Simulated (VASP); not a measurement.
# K2GaAgF6 (I4/m) in VASP: a series of runs

The runs below take K2GaAgF6 through single point, with PBEsol.

All numbers are computed with VASP 6.6.1; they aren't measurements. Logs are shortened: lines on timing, memory, paths and dates and some standing lists are left out, and cuts for length are marked.

## 1. The cell of the first run

The structure is tetragonal, space group I4/m (No. 87). Conventional cell: a = 6.022 Å, b = 6.022 Å, c = 8.516 Å, α = 90.00°, β = 90.00°, γ = 90.00°. Within 3.7 Å of K (site symmetry -4) lie 12 F at 2.72 to 3.36 Å and 4 Ag at 3.69 Å and 4 Ga at 3.69 Å. Within 2.5 Å of Ga (site symmetry 4/m) lie 6 F at 1.91 Å. Within 3.1 Å of Ag (site symmetry 4/m) lie 6 F at 2.35 to 2.44 Å. F (site symmetry m) has 1 Ga at 1.91 Å and 1 Ag at 2.44 Å within 2.5 Å. Within 2.5 Å of F (site symmetry 4) lie 1 Ga at 1.91 Å and 1 Ag at 2.35 Å.

## 2. Single point, PBEsol

INCAR reads:

```
PREC     = Accurate       # precision mode
ENCUT    = 520            # plane-wave cutoff, eV
EDIFF    = 1E-6           # SCF threshold, eV
ISMEAR   = 0              # smearing method
SIGMA    = 0.05           # smearing width, eV
LREAL    = False          # projectors in reciprocal space
LASPH    = True           # aspherical terms in the spheres
NELM     = 100            # most SCF steps
ALGO     = Normal         # electronic algorithm
ISIF     = 2              # what is computed and relaxed
LWAVE    = False          # write WAVECAR
LCHARG   = False          # write CHGCAR
GGA      = PS             # functional
NBANDS   = 53             # bands
```

KPOINTS reads:

```
regular mesh
0
Gamma
  6 6 6
```

POSCAR reads:

```
K2GaAgF6
1.0
    0.0000000000      4.2578773968      4.2578773968
    4.2578773968      0.0000000000      4.2578773968
    4.2578773968      4.2578773968      0.0000000000
K Ga Ag F
2 1 1 6
Direct
    0.2500000354      0.2500000354      0.2500000354
    0.7499999888      0.7499999888      0.7499999888
    0.0000000000      0.0000000000      0.0000000000
    0.4999999534      0.4999999534      0.4999999534
    0.2709290082      0.1651969830      0.7290708986
    0.1651969830      0.7290708986      0.8348029238
    0.7290707812      0.8348030412      0.2709291256
    0.2240668087      0.7759330981      0.2240668087
    0.7759332156      0.2240666912      0.7759332156
    0.8348030412      0.2709291256      0.1651968656
```

Potentials or basis: VASP PAW PBE potentials, release 64 (K_sv, Ga_d, Ag, F).

The run is started by

```sh
cat potpaw_PBE.64/K_sv/POTCAR potpaw_PBE.64/Ga_d/POTCAR potpaw_PBE.64/Ag/POTCAR potpaw_PBE.64/F/POTCAR > POTCAR
mpirun -np 1 vasp_std > vasp.out
```

OUTCAR:

```text
PREC = Accurate
   ENCUT = 520
   EDIFF = 1E-6
   ISMEAR = 0
   LREAL = False
   LASPH = True
   NELM = 100
   ISIF = 2
   GGA = PS

 ion  position               nearest neighbor table
   1  0.250  0.250  0.250-   5 2.72   7 2.72   6 2.72  10 2.72   4 3.69   4 3.69   4 3.69   4 3.69

   2  0.750  0.750  0.750-  10 2.72   6 2.72   7 2.72   5 2.72   4 3.69   4 3.69   4 3.69   4 3.69

   3  0.000  0.000  0.000-   9 1.91   8 1.91   5 1.91  10 1.91   6 1.91   7 1.91
   4  0.500  0.500  0.500-   8 2.35   9 2.35   5 2.44   6 2.44   7 2.44  10 2.44   1 3.69   2 3.69
                             2 3.69   2 3.69   1 3.69   1 3.69   1 3.69   2 3.69
   5  0.271  0.165  0.729-   3 1.91   4 2.44   1 2.72   2 2.72
   6  0.165  0.729  0.835-   3 1.91   4 2.44   2 2.72   1 2.72
   7  0.729  0.835  0.271-   3 1.91   4 2.44   1 2.72   2 2.72
   8  0.224  0.776  0.224-   3 1.91   4 2.35
   9  0.776  0.224  0.776-   3 1.91   4 2.35
  10  0.835  0.271  0.165-   3 1.91   4 2.44   2 2.72   1 2.72

  LATTYP: Found a face centered cubic cell.
 ALAT       =     8.5157547936

  Lattice vectors:

 A1 = (   0.0000000000,   4.2578773968,   4.2578773968)
 A2 = (   4.2578773968,   0.0000000000,   4.2578773968)
 A3 = (   4.2578773968,   4.2578773968,   0.0000000000)

Analysis of symmetry for initial positions (statically):
=====================================================================
 Subroutine PRICEL returns:
 Original cell was already a primitive cell.

 Routine SETGRP: Setting up the symmetry group for a
 face centered cubic supercell.

 Subroutine GETGRP returns: Found  8 space group operations
 (whereof  8 operations were pure point group operations)
 out of a pool of 48 trial point group operations.

The static configuration has the point symmetry C_4h.

Analysis of symmetry for dynamics (positions and initial velocities):
=====================================================================
 Subroutine PRICEL returns:
 Original cell was already a primitive cell.

 Routine SETGRP: Setting up the symmetry group for a
 face centered cubic supercell.

 Subroutine GETGRP returns: Found  8 space group operations
 (whereof  8 operations were pure point group operations)
 out of a pool of 48 trial point group operations.

The dynamic configuration has the point symmetry C_4h.

 Subroutine INISYM returns: Found  8 space group operations
[... 120 lines left out ...]
   ISYM   =      2    0-nonsym 1-usesym 2-fastsym
   POTIM  = 0.5000    time-step for ionic-motion
   TEBEG  =    0.0;   TEEND  =   0.0 temperature during run
   PSTRESS=    0.0 pullay stress
   NELECT =      84.0000    total number of electrons
   NUPDOWN=      -1.0000    fix difference up-down
   EMIN   =  10.00;   EMAX   =-10.00  energy-range for DOS
   EFERMI =   0.00;   METHOD = LEGACY
   ISMEAR =     0;   SIGMA  =   0.05  broadening in eV -4-tet -1-fermi 0-gaus
   EFERMI_NEDOS =   21; number of points for ismear=-14 and -15
   IALGO  =     38    algorithm
   IMIX   =      4    mixing-type and parameters
     AMIX     =   0.40;   BMIX     =  1.00
     AMIX_MAG =   1.60;   BMIX_MAG =  1.00
  volume/ion in A,a.u.               =      15.44       104.19
  Fermi-wavevector in a.u.,A,eV,Ry     =   1.336487  2.525594 24.302697  1.786198
  Thomas-Fermi vector in A             =   2.465110
   LORBIT       =      0    0 simple, 1 ext, 2 COOP (PROOUT), +10 PAW based schemes
   GGA     = PS    functional components
   LHFCALC =     F    Hartree Fock is set to
   AEXX    =    0.0000 exact exchange contribution
   IVDW    =     0    specifies the selected vdW correction
   LEPSILON=     F    determine dielectric tensor
   LRPA    =     F    only Hartree local field effects (RPA)
 non-spin polarized calculation
 Gauss-broadening in eV      SIGMA  =   0.05
  energy-cutoff  :      520.00
  volume of cell :      154.39
 maximum number of plane-waves:      4184
 NGX is ok and might be reduce to    48
   NGX = 23   NGY = 23   NGZ = 23

 number of electron      84.0000017 magnetization

 Free energy of the ion-electron system (eV)
  ---------------------------------------------------
  ext. energy  EPLUGINS =         0.00000000
  ---------------------------------------------------
  free energy    TOTEN  =       -44.79415059 eV

  energy without entropy =      -44.79415059  energy(sigma->0) =      -44.79415059

 E-fermi :   0.8138     XC(G=0):  -9.5254

 val. band max:        0.4932264863   @ k =   0.0000   0.0000   0.0000
 cond. band min:       2.6515856931   @ k =   0.0000   0.0000   0.0000
 fundamental gap:      2.1583592068
 Fermi energy:         0.8137549514

 k-point     1 :       0.0000    0.0000    0.0000
  band No.  band energies     occupation
      1     -27.5493      2.00000
      2     -27.5219      2.00000
      3     -22.0670      2.00000
      4     -21.5661      2.00000
      5     -21.4651      2.00000
      6     -21.4651      2.00000
[... 1333 lines left out ...]
     52      10.1585      0.00000
     53      10.4762      0.00000

 [... further k-points ...]

------------------------ aborting loop because EDIFF is reached ----------------------------------------

  FORCE on cell =-STRESS in cart. coord.  units (eV):
  Direction    XX          YY          ZZ          XY          YZ          ZX
  --------------------------------------------------------------------------------------
  -------------------------------------------------------------------------------------
  Total       -1.0290662     -0.0427084     -1.0290662      0.0000000      0.0000000     -0.0000005
  in kB      -10.6793405     -0.4432154    -10.6793405      0.0000000      0.0000000     -0.0000050
  external PRESSURE =      -7.2672988 kB  Pullay stress =       0.0000000 kB

 VOLUME and BASIS-vectors are now :
 -----------------------------------------------------------------------------
  energy-cutoff  :      520.00
  volume of cell :      154.39
      direct lattice vectors                 reciprocal lattice vectors
     0.000000000  4.257877397  4.257877397    -0.117429403  0.117429403  0.117429403
     4.257877397  0.000000000  4.257877397     0.117429403 -0.117429403  0.117429403
     4.257877397  4.257877397  0.000000000     0.117429403  0.117429403 -0.117429403

 POSITION                                       TOTAL-FORCE (eV/Angst)
 -----------------------------------------------------------------------------------
      2.12894      2.12894      2.12894        -0.000000      0.000000     -0.000000
      6.38682      6.38682      6.38682        -0.000000     -0.000000     -0.000000
      0.00000      0.00000      0.00000        -0.000000      0.000000     -0.000000
      4.25788      4.25788      4.25788        -0.000000      0.000000     -0.000000
      3.80768      4.25788      1.85697        -0.008332      0.000000      0.074888
      6.65878      4.25788      3.80768        -0.074888      0.000000     -0.008332
      4.70807      4.25788      6.65878         0.008332      0.000000     -0.074888
      4.25788      1.90810      4.25788        -0.000000      0.079466     -0.000000
      4.25788      6.60766      4.25788        -0.000000     -0.079466     -0.000000
      1.85697      4.25788      4.70807         0.074888      0.000000      0.008332
 -----------------------------------------------------------------------------------
    total drift:                                0.002481      0.002870      0.002311

  FREE ENERGIE OF THE ION-ELECTRON SYSTEM (eV)
  ---------------------------------------------------
  free  energy   TOTEN  =       -44.7941505941 eV

  energy  without entropy=      -44.7941505941  energy(sigma->0) =      -44.79415059
```

OSZICAR:

```text
N       E                     dE             d eps       ncg     rms          rms(c)
DAV:   1     0.997650337291E+03    0.99765E+03   -0.41986E+04  4346   0.189E+03
DAV:   2     0.832962921177E+02   -0.91435E+03   -0.86150E+03  4443   0.569E+02
DAV:   3    -0.408827932165E+02   -0.12418E+03   -0.12273E+03  4426   0.185E+02
DAV:   4    -0.485141213989E+02   -0.76313E+01   -0.75969E+01  5248   0.441E+01
DAV:   5    -0.487608708270E+02   -0.24675E+00   -0.24642E+00  6035   0.654E+00    0.118E+01
DAV:   6    -0.449097563032E+02    0.38511E+01   -0.14833E+01  5921   0.296E+01    0.612E+00
DAV:   7    -0.448433234187E+02    0.66433E-01   -0.86778E-01  4443   0.477E+00    0.393E+00
DAV:   8    -0.447949333773E+02    0.48390E-01   -0.21131E-01  4809   0.287E+00    0.559E-01
DAV:   9    -0.447924192949E+02    0.25141E-02   -0.35054E-02  5656   0.109E+00    0.194E-01
DAV:  10    -0.447938558792E+02   -0.14366E-02   -0.38423E-03  4907   0.338E-01    0.101E-01
DAV:  11    -0.447940971350E+02   -0.24126E-03   -0.36017E-04  5056   0.108E-01    0.397E-02
DAV:  12    -0.447941470205E+02   -0.49885E-04   -0.53703E-05  4651   0.405E-02    0.129E-02
DAV:  13    -0.447941507487E+02   -0.37282E-05   -0.93040E-06  4504   0.199E-02    0.372E-03
DAV:  14    -0.447941505941E+02    0.15461E-06   -0.87850E-07  3208   0.692E-03
   1 F= -.44794151E+02 E0= -.44794151E+02  d E =-.185835E-21
```

stdout:

```text
POSCAR found type information on POSCAR K GaAgF
 POSCAR found :  4 types and      10 ions
 scaLAPACK will be used
 -----------------------------------------------------------------------------
|                                                                             |
|                                                                             |
|     You enforced a specific xc type in the INCAR file but a different       |
|     I HOPE YOU KNOW WHAT YOU ARE DOING!                                     |
|                                                                             |
 -----------------------------------------------------------------------------

 LDA part: xc-table for (Slater+PW92), standard interpolation
 POSCAR, INCAR and KPOINTS ok, starting setup
 FFT: planning ... GRIDC
 FFT: planning ... GRID_SOFT
 FFT: planning ... GRID
 WAVECAR not read
 entering main loop
```

Run time: 10 min. Hardware: 1 thread of AMD EPYC 7R43 (Zen 3), shared host; peak memory 0.45 GiB.

What came out:

```
Free energy            : -44.7942 eV
Pressure               : -0.7 GPa
Largest force          : 0.079 eV/Å
Band gap on the k mesh : 2.16 eV
```

Forces in eV/Å, atoms in the order of the input:
```
K    0.000  0.000  0.000
K    0.000  0.000  0.000
Ga   0.000  0.000  0.000
Ag   0.000  0.000  0.000
F   -0.008  0.000  0.075
F   -0.075  0.000 -0.008
F    0.008  0.000 -0.075
F    0.000  0.079  0.000
F    0.000 -0.079  0.000
F    0.075  0.000  0.008
```

Stress tensor (GPa, compression positive):
```
-1.07  0.00  0.00
 0.00 -0.04  0.00
 0.00  0.00 -1.07
```

Caveat: the PAW data sets were made with another functional, which shifts forces and pressure a little. A k mesh can miss the band edges.

## 3. Single point, PBEsol

INCAR reads:

```
SYSTEM = K2GaAgF6
PREC = Accurate
ENCUT = 520
EDIFF = 1E-6
ISMEAR = 0
SIGMA = 0.05
LREAL = .False.
LASPH = .True.
NELM = 80
ALGO = Normal
ISIF = 2
LWAVE = .False.
LCHARG = .False.
GGA = PS
NBANDS = 53
```

KPOINTS reads:

```
regular mesh
0
Gamma
  6 6 6
  0 0 0
```

POSCAR reads:

```
K2GaAgF6
1.0
    0.0000000000      4.2578773968      4.2578773968
    4.2578773968      0.0000000000      4.2578773968
    4.2578773968      4.2578773968      0.0000000000
K Ga Ag F
2 1 1 6
Direct
    0.2500000354      0.2500000354      0.2500000354
    0.7499999888      0.7499999888      0.7499999888
    0.0000000000      0.0000000000      0.0000000000
    0.4999999534      0.4999999534      0.4999999534
    0.2402108855      0.2047650552      0.7597890213
    0.2047649377      0.7597891387      0.7952349691
    0.7597890213      0.7952350865      0.2402108855
    0.2235615099      0.7764383969      0.2235615099
    0.7764385143      0.2235613925      0.7764385143
    0.7952349691      0.2402110030      0.2047649377
```

Potentials or basis: VASP PAW PBE potentials, release 64 (K_sv, Ga_d, Ag, F).

The run is started by

```sh
cat potpaw_PBE.64/K_sv/POTCAR potpaw_PBE.64/Ga_d/POTCAR potpaw_PBE.64/Ag/POTCAR potpaw_PBE.64/F/POTCAR > POTCAR
mpirun -np 1 vasp_std > vasp.out
```

Wall time 4.3 min (1 thread of Intel Xeon Platinum 8488C (Sapphire Rapids), shared host); peak memory 0.48 GiB.

Results (log left out):

```yaml
Free_energy: -44.7260 eV
Pressure: -0.1 GPa
Largest_force: 0.104 eV/Å
Band_gap_on_the_k_mesh: 2.04 eV
```

Forces in eV/Å, atoms in the order of the input:
```
K    0.000  0.000  0.000
K    0.000  0.000  0.000
Ga   0.000  0.000  0.000
Ag   0.000  0.000  0.000
F   -0.067  0.000  0.079
F   -0.079  0.000 -0.067
F    0.067  0.000 -0.079
F    0.000  0.044  0.000
F    0.000 -0.044  0.000
F    0.079  0.000  0.067
```

Levels at points of the mesh, in eV from the valence-band top:
```csv
k point,band 39,band 40,band 41,band 42,band 43,band 44,band 45,band 46
"(0.00, 0.00, 0.00)",-1.13,-1.13,-0.04,0.00,2.04,6.74,6.74,6.74
"(0.50, 0.00, 0.00)",-1.07,-1.06,-0.31,-0.29,4.11,4.68,7.48,7.56
"(0.50, 0.50, 0.00)",-1.00,-0.97,-0.71,-0.01,4.45,6.06,6.25,7.66
"(0.50, 0.00, 0.50)",-0.97,-0.97,-0.72,-0.03,4.46,6.03,6.24,7.68
```

Caveat: the PAW data sets were made with another functional, which shifts forces and pressure a little.

## 4. Single point, PBEsol

INCAR reads:

```
SYSTEM = K2GaAgF6
PREC     = Accurate       ! precision mode
ENCUT    = 520            ! plane-wave cutoff, eV
EDIFF    = 1E-7           ! SCF threshold, eV
ISMEAR   = 0              ! smearing method
SIGMA    = 0.05           ! smearing width, eV
LREAL    = .FALSE.        ! projectors in reciprocal space
LASPH    = .TRUE.         ! aspherical terms in the spheres
NELM     = 80             ! most SCF steps
ALGO     = Normal         ! electronic algorithm
ISIF     = 2              ! what is computed and relaxed
LWAVE    = .FALSE.        ! write WAVECAR
LCHARG   = .FALSE.        ! write CHGCAR
GGA      = PS             ! functional
NBANDS   = 53             ! bands
```

KPOINTS reads:

```
Automatic mesh
0
G
  6 6 6
  0 0 0
```

POSCAR reads:

```
K2GaAgF6
1.0
    0.0000000000      4.2578773968      4.2578773968
    4.2578773968      0.0000000000      4.2578773968
    4.2578773968      4.2578773968      0.0000000000
K Ga Ag F
2 1 1 6
Direct
    0.2500000354      0.2500000354      0.2500000354
    0.7499999888      0.7499999888      0.7499999888
    0.0000000000      0.0000000000      0.0000000000
    0.4999999534      0.4999999534      0.4999999534
    0.2563574284      0.1855878942      0.7436424784
    0.1855877768      0.7436425958      0.8144121300
    0.7436424784      0.8144122474      0.2563574284
    0.2236513434      0.7763485634      0.2236513434
    0.7763486808      0.2236512260      0.7763486808
    0.8144121300      0.2563575459      0.1855877768
```

The run is started by

```sh
cat potpaw_PBE.64/K_sv/POTCAR potpaw_PBE.64/Ga_d/POTCAR potpaw_PBE.64/Ag/POTCAR potpaw_PBE.64/F/POTCAR > POTCAR
mpirun -np 1 vasp_std > vasp.out
```

Wall time 4.5 min (1 thread of Intel Xeon Platinum 8488C (Sapphire Rapids), shared host); peak memory 0.48 GiB.

It converged, with:

```
Free energy            : -44.7700 eV
Pressure               : -0.4 GPa
Largest force          : 0.107 eV/Å
Band gap on the k mesh : 2.08 eV
```

Forces on the atoms (eV/Å):
```
K    0.000  0.000  0.000
K    0.000  0.000  0.000
Ga   0.000  0.000  0.000
Ag   0.000  0.000  0.000
F   -0.080  0.000  0.071
F   -0.071  0.000 -0.080
F    0.080  0.000 -0.071
F    0.000  0.057  0.000
F    0.000 -0.057  0.000
F    0.071  0.000  0.080
```

Stress tensor (GPa, compression positive):
```
-0.57  0.00  0.00
 0.00 -0.12  0.00
 0.00  0.00 -0.57
```

Levels at points of the mesh, in eV from the valence-band top:
```tsv
k point	band 38	band 39	band 40	band 41	band 42	band 43	band 44	band 45	band 46	band 47
(0.00, 0.00, 0.00)	-1.11	-1.11	-1.11	-0.10	0.00	2.08	6.83	6.83	6.85	7.30
(0.50, 0.00, 0.00)	-1.09	-1.07	-1.04	-0.34	-0.28	4.10	4.73	7.45	7.67	7.97
(0.50, 0.50, 0.00)	-1.10	-1.05	-0.96	-0.66	-0.02	4.40	6.17	6.27	7.63	7.70
(0.50, 0.00, 0.50)	-1.11	-0.96	-0.96	-0.68	-0.10	4.46	6.08	6.21	7.69	7.69
```

Caveat: the PAW data sets were made with another functional, which shifts forces and pressure a little. A k mesh can miss the band edges.

## 5. The runs side by side

| cell | gap on the mesh (eV) | pressure (GPa) | largest force (eV/Å) |
| --- | --- | --- | --- |
| as given, atomic positions A | 2.16 | -0.7 | 0.08 |
| as given, atomic positions B | 2.04 | -0.1 | 0.10 |
| as given, atomic positions C | 2.08 | -0.4 | 0.11 |

Alike in all rows: task single point; level PBEsol; potentials or basis VASP PAW PBE potentials, release 64 (K_sv, Ga_d, Ag, F); no spin polarisation; k mesh 6 × 6 × 6; cutoff (eV) 520; smearing gaussian 0.05 eV.

Caveats: the PAW data sets were made with another functional, which shifts forces and pressure a little.

Absolute energies hang on the potentials; compare differences alone.
